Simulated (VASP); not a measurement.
# NbAu2 (P6/mmm) in VASP: notebook

NbAu2 is run at these levels: PBEsol; tasks: single point.

All numbers are computed with VASP 6.6.1; they aren't measurements. Logs are shortened: lines on timing, memory, paths and dates and some standing lists are left out, and cuts for length are marked.

## Step 1: The cell of the first run

It takes space group P6/mmm (No. 191, hexagonal). The conventional cell has a = 4.516 Å, b = 4.516 Å, c = 2.664 Å, α = 90.00°, β = 90.00°, γ = 120.00°. Nb (site symmetry 6/mmm) has 2 Nb at 2.66 Å and 12 Au at 2.93 Å within 3.5 Å. Within 3.4 Å of Au (site symmetry -6m2) lie 5 Au at 2.61 to 2.66 Å and 6 Nb at 2.93 Å.

## Step 2: Single point, PBEsol

Contents of INCAR:

```
  PREC = Accurate
  ENCUT = 520
  EDIFF = 1E-6
  ISMEAR = -1
  SIGMA = 0.15
  LREAL = F
  LASPH = T
  NELM = 60
  ALGO = Normal
  ISIF = 2
  LWAVE = F
  LCHARG = F
  GGA = PS
  NBANDS = 24
```

Contents of KPOINTS:

```
regular mesh
0
Gamma
  7 7 11
```

Contents of POSCAR:

```
NbAu2
1.0
    4.5158919612      0.0000000000      0.0000000000
   -2.2579459806      3.9108770500      0.0000000000
    0.0000000000      0.0000000000      2.6644742157
Nb Au
1 2
Direct
    0.0000000000      0.0000000000      0.0000000000
    0.3333333333      0.6666666667      0.5000000000
    0.6666666667      0.3333333333      0.5000000000
```

Potentials or basis: VASP PAW PBE potentials, release 64 (Nb_sv, Au).

On the command line:

```bash
$ cat potpaw_PBE.64/Nb_sv/POTCAR potpaw_PBE.64/Au/POTCAR > POTCAR
$ mpirun -np 1 vasp_std > vasp.out
```

OUTCAR:

```text
PREC = Accurate
   ENCUT = 520
   EDIFF = 1E-6
   ISMEAR = -1
   LREAL = F
   LASPH = T
   NELM = 60
   ISIF = 2
   GGA = PS

 ion  position               nearest neighbor table
   1  0.000  0.000  0.000-   2 2.93   2 2.93   3 2.93   3 2.93   2 2.93   3 2.93   2 2.93   3 2.93
                             3 2.93   3 2.93   2 2.93   2 2.93
   2  0.333  0.667  0.500-   3 2.61   3 2.61   3 2.61   1 2.93   1 2.93   1 2.93   1 2.93   1 2.93
                             1 2.93
   3  0.667  0.333  0.500-   2 2.61   2 2.61   2 2.61   1 2.93   1 2.93   1 2.93   1 2.93   1 2.93
                             1 2.93

  LATTYP: Found a hexagonal cell.
 ALAT       =     4.5158919612
 C/A-ratio  =     0.5900216920

  Lattice vectors:

 A1 = (   4.5158919612,   0.0000000000,   0.0000000000)
 A2 = (  -2.2579459806,   3.9108770500,   0.0000000000)
 A3 = (   0.0000000000,   0.0000000000,   2.6644742157)

Analysis of symmetry for initial positions (statically):
=====================================================================
 Subroutine PRICEL returns:
 Original cell was already a primitive cell.

 Routine SETGRP: Setting up the symmetry group for a
 hexagonal supercell.

 Subroutine GETGRP returns: Found 24 space group operations
 (whereof 24 operations were pure point group operations)
 out of a pool of 24 trial point group operations.

The static configuration has the point symmetry D_6h.

Analysis of symmetry for dynamics (positions and initial velocities):
=====================================================================
 Subroutine PRICEL returns:
 Original cell was already a primitive cell.

 Routine SETGRP: Setting up the symmetry group for a
 hexagonal supercell.

 Subroutine GETGRP returns: Found 24 space group operations
 (whereof 24 operations were pure point group operations)
 out of a pool of 24 trial point group operations.

The dynamic configuration has the point symmetry D_6h.

 Subroutine INISYM returns: Found 24 space group operations
 (whereof 24 operations are pure point group operations),
 and found     1 'primitive' translations

----------------------------------------------------------------------------------------

                                     Primitive cell

  volume of cell :      47.0575

  direct lattice vectors                    reciprocal lattice vectors
     4.515891961  0.000000000  0.000000000     0.221440196  0.127848560  0.000000000
    -2.257945981  3.910877050  0.000000000     0.000000000  0.255697120  0.000000000
     0.000000000  0.000000000  2.664474216     0.000000000  0.000000000  0.375308567

  length of vectors
     4.515891961  4.515891867  2.664474216     0.255697115  0.255697120  0.375308567

  position of ions in fractional coordinates (direct lattice)
     0.000000000  0.000000000  0.000000000
     0.333333333  0.666666667  0.500000000
     0.666666667  0.333333333  0.500000000

  ion indices of the primitive-cell ions
   primitive index   ion index
                 1           1
                 2           2
                 3           3

----------------------------------------------------------------------------------------

 KPOINTS: regular mesh

Automatic generation of k-mesh.
 Grid dimensions read from file:
 generate k-points for:    7    7   11

 Generating k-lattice:

  Cartesian coordinates                     Fractional coordinates (reciprocal lattice)
     0.031634314  0.018264080  0.000000000     0.142857143 -0.000000000  0.000000000
     0.000000000  0.036528160  0.000000000     0.000000000  0.142857143  0.000000000
     0.000000000  0.000000000  0.034118961     0.000000000  0.000000000  0.090909091

  Length of vectors
     0.036528159  0.036528160  0.034118961

  Shift w.r.t. Gamma in fractional coordinates (k-lattice)
     0.000000000  0.000000000  0.000000000

 Subroutine IBZKPT returns following result:
 ===========================================

 Found     48 irreducible k-points:

 Following reciprocal coordinates:
            Coordinates               Weight
  0.000000  0.000000  0.000000      1.000000
  0.142857 -0.000000  0.000000      6.000000
  0.285714 -0.000000  0.000000      6.000000
  0.428571  0.000000  0.000000      6.000000
  0.142857  0.142857  0.000000      6.000000
  0.285714  0.142857  0.000000     12.000000
[... 16 lines left out ...]
  0.428571  0.142857  0.181818     12.000000
  0.285714  0.285714  0.181818     12.000000
 [... further k-points ...]
   k-points           NKPTS =     48   k-points in BZ     NKDIM =     48   number of bands    NBANDS=     24
   number of dos      NEDOS =    301   number of ions     NIONS =      3
   total plane-waves  NPLWV =  25920
   dimension x,y,z NGX =    36 NGY =   36 NGZ =   20
   dimension x,y,z NGXF=    72 NGYF=   72 NGZF=   40
   ions per type =               1   2
   NGX,Y,Z   is equivalent  to a cutoff of  13.25, 13.25, 12.48 a.u.
   NGXF,Y,Z  is equivalent  to a cutoff of  26.51, 26.51, 24.96 a.u.
 SYSTEM =  unknown system
   PREC   = accura    normal or accurate (medium, high low for compatibility)
   ISTART =      0    job   : 0-new  1-cont  2-samecut
   ICHARG =      2    charge: 1-file 2-atom 10-const
   ISPIN  =      1    spin polarized calculation?
   LNONCOLLINEAR =      F non collinear calculations
   LSORBIT =      F    spin-orbit coupling
   LASPH  =      T    aspherical Exc in radial PAW
   ENCUT  =  520.0 eV  38.22 Ry    6.18 a.u.   8.40  8.40  4.95*2*pi/ulx,y,z
   NELM   =     60;   NELMIN=  2; NELMDL= -5     # of ELM steps
   EDIFF  = 0.1E-05   stopping-criterion for ELM
   LREAL  =      F    real-space projection
   EDIFFG = 0.1E-04   stopping-criterion for IOM
   NSW    =      0    number of steps for IOM
   IBRION =     -1    ionic relax: 0-MD 1-quasi-New 2-CG
   NFREE  =      0    steps in history (QN), initial steepest desc. (CG)
   ISIF   =      2    stress and relaxation
   ISYM   =      2    0-nonsym 1-usesym 2-fastsym
   POTIM  = 0.5000    time-step for ionic-motion
   TEBEG  =    0.0;   TEEND  =   0.0 temperature during run
   PSTRESS=    0.0 pullay stress
   NELECT =      35.0000    total number of electrons
   NUPDOWN=      -1.0000    fix difference up-down
   EMIN   =  10.00;   EMAX   =-10.00  energy-range for DOS
   EFERMI =   0.00;   METHOD = LEGACY
   ISMEAR =    -1;   SIGMA  =   0.15  broadening in eV -4-tet -1-fermi 0-gaus
   EFERMI_NEDOS =   21; number of points for ismear=-14 and -15
   IALGO  =     38    algorithm
   IMIX   =      4    mixing-type and parameters
     AMIX     =   0.40;   BMIX     =  1.00
     AMIX_MAG =   1.60;   BMIX_MAG =  1.00
  volume/ion in A,a.u.               =      15.69       105.85
  Fermi-wavevector in a.u.,A,eV,Ry     =   1.483273  2.802980 29.934163  2.200099
  Thomas-Fermi vector in A             =   2.596955
   LORBIT       =      0    0 simple, 1 ext, 2 COOP (PROOUT), +10 PAW based schemes
   GGA     = PS    functional components
   LHFCALC =     F    Hartree Fock is set to
   AEXX    =    0.0000 exact exchange contribution
   IVDW    =     0    specifies the selected vdW correction
   LEPSILON=     F    determine dielectric tensor
   LRPA    =     F    only Hartree local field effects (RPA)
 non-spin polarized calculation
  energy-cutoff  :      520.00
  volume of cell :       47.06
 maximum number of plane-waves:      1282
 NGX is ok and might be reduce to    36
   NGX = 17   NGY = 17   NGZ =  9

 number of electron      35.0000004 magnetization

 Free energy of the ion-electron system (eV)
  ---------------------------------------------------
  ext. energy  EPLUGINS =         0.00000000
  ---------------------------------------------------
  free energy    TOTEN  =       -19.28507586 eV

  energy without entropy =      -19.22476703  energy(sigma->0) =      -19.25492145

 E-fermi :  12.3483     XC(G=0): -13.3973

 val. band max:       12.3079198938   @ k =   0.2857   0.1429   0.4545
 cond. band min:      12.4436080770   @ k =   0.2857   0.2857   0.3636
 fundamental gap:      0.1356881832
 Fermi energy:        12.3483180455

 k-point     1 :       0.0000    0.0000    0.0000
  band No.  band energies     occupation
      1     -43.0869      2.00000
      2     -19.2730      2.00000
      3     -19.2730      2.00000
      4     -18.1490      2.00000
      5       1.8251      2.00000
      6       4.3258      2.00000
[... 16 lines left out ...]
     23      18.8800      0.00000
     24      20.3677      0.00000

 k-point     2 :       0.1429   -0.0000    0.0000
  band No.  band energies     occupation
      1     -43.0867      2.00000
      2     -19.2767      2.00000
      3     -19.2729      2.00000
      4     -18.1492      2.00000
      5       2.0876      2.00000
      6       4.4113      2.00000
[... 16 lines left out ...]
     23      17.3039      0.00000
     24      20.7840      0.00000

 k-point     3 :       0.2857   -0.0000    0.0000
  band No.  band energies     occupation
      1     -43.0863      2.00000
      2     -19.2846      2.00000
      3     -19.2724      2.00000
      4     -18.1496      2.00000
      5       2.7817      2.00000
      6       4.5522      2.00000
[... 16 lines left out ...]
     23      17.6088      0.00000
     24      21.5685      0.00000

 k-point     4 :       0.4286    0.0000    0.0000
  band No.  band energies     occupation
      1     -43.0859      2.00000
      2     -19.2907      2.00000
      3     -19.2722      2.00000
      4     -18.1500      2.00000
      5       3.5774      2.00000
      6       4.0699      2.00000
[... 16 lines left out ...]
     23      18.6481      0.00000
     24      23.0261      0.00000

 k-point     5 :       0.1429    0.1429    0.0000
  band No.  band energies     occupation
      1     -43.0864      2.00000
      2     -19.2818      2.00000
      3     -19.2732      2.00000
      4     -18.1495      2.00000
      5       2.5637      2.00000
      6       4.5764      2.00000
[... 451 lines left out ...]
 k-point    22 :       0.2857    0.1429    0.1818
  band No.  band energies     occupation
      1     -43.0223      2.00000
      2     -19.2239      2.00000
      3     -19.2144      2.00000
      4     -18.6561      2.00000
      5       4.0489      2.00000
      6       4.7944      2.00000
[... 16 lines left out ...]
     23      19.7796      0.00000
     24      22.1198      0.00000

 k-point    23 :       0.4286    0.1429    0.1818
  band No.  band energies     occupation
      1     -43.0222      2.00000
      2     -19.2258      2.00000
      3     -19.2150      2.00000
      4     -18.6558      2.00000
      5       4.5359      2.00000
      6       4.6175      2.00000
[... 16 lines left out ...]
     23      20.0452      0.00000
     24      24.2821      0.00000

 k-point    24 :       0.2857    0.2857    0.1818
  band No.  band energies     occupation
      1     -43.0222      2.00000
      2     -19.2231      2.00000
      3     -19.2182      2.00000
      4     -18.6558      2.00000
      5       4.5286      2.00000
      6       4.6818      2.00000
[... 16 lines left out ...]
     23      21.9972      0.00000
     24      22.4000      0.00000

 [... further k-points ...]

------------------------ aborting loop because EDIFF is reached ----------------------------------------

  FORCE on cell =-STRESS in cart. coord.  units (eV):
  Direction    XX          YY          ZZ          XY          YZ          ZX
  --------------------------------------------------------------------------------------
  -------------------------------------------------------------------------------------
  Total        4.9055677      4.9055675      4.9668639      0.0000000     -0.0000000      0.0000000
  in kB      167.0208278    167.0208185    169.1077907      0.0000000     -0.0000000      0.0000000
  external PRESSURE =     167.7164790 kB  Pullay stress =       0.0000000 kB

 VOLUME and BASIS-vectors are now :
 -----------------------------------------------------------------------------
  energy-cutoff  :      520.00
  volume of cell :       47.06
      direct lattice vectors                 reciprocal lattice vectors
     4.515891961  0.000000000  0.000000000     0.221440196  0.127848560  0.000000000
    -2.257945981  3.910877050  0.000000000     0.000000000  0.255697120  0.000000000
     0.000000000  0.000000000  2.664474216     0.000000000  0.000000000  0.375308567

 POSITION                                       TOTAL-FORCE (eV/Angst)
 -----------------------------------------------------------------------------------
      0.00000      0.00000      0.00000        -0.000000      0.000000      0.000000
     -0.00000      2.60725      1.33224        -0.000000      0.000000     -0.000000
      2.25795      1.30363      1.33224         0.000000     -0.000000      0.000000
 -----------------------------------------------------------------------------------
    total drift:                                0.000000      0.000000     -0.000000

  FREE ENERGIE OF THE ION-ELECTRON SYSTEM (eV)
  ---------------------------------------------------
  free  energy   TOTEN  =       -19.2850758633 eV

  energy  without entropy=      -19.2247670295  energy(sigma->0) =      -19.25492145
```

Wall time 68 s (1 thread of AMD EPYC 7R13, shared host); peak memory 0.17 GiB.

Results:

```
Free energy            : -19.2851 eV
Pressure               : 16.8 GPa
Band gap on the k mesh : zero (an odd number of electrons rules out a gap without spin polarisation)
```

Caveat: the cell stands under pressure; the PAW data sets were made with another functional, which shifts forces and pressure a little; spin-orbit coupling is left out, which moves the levels of the heavy elements.

(Part 1 of 2 ends here.)
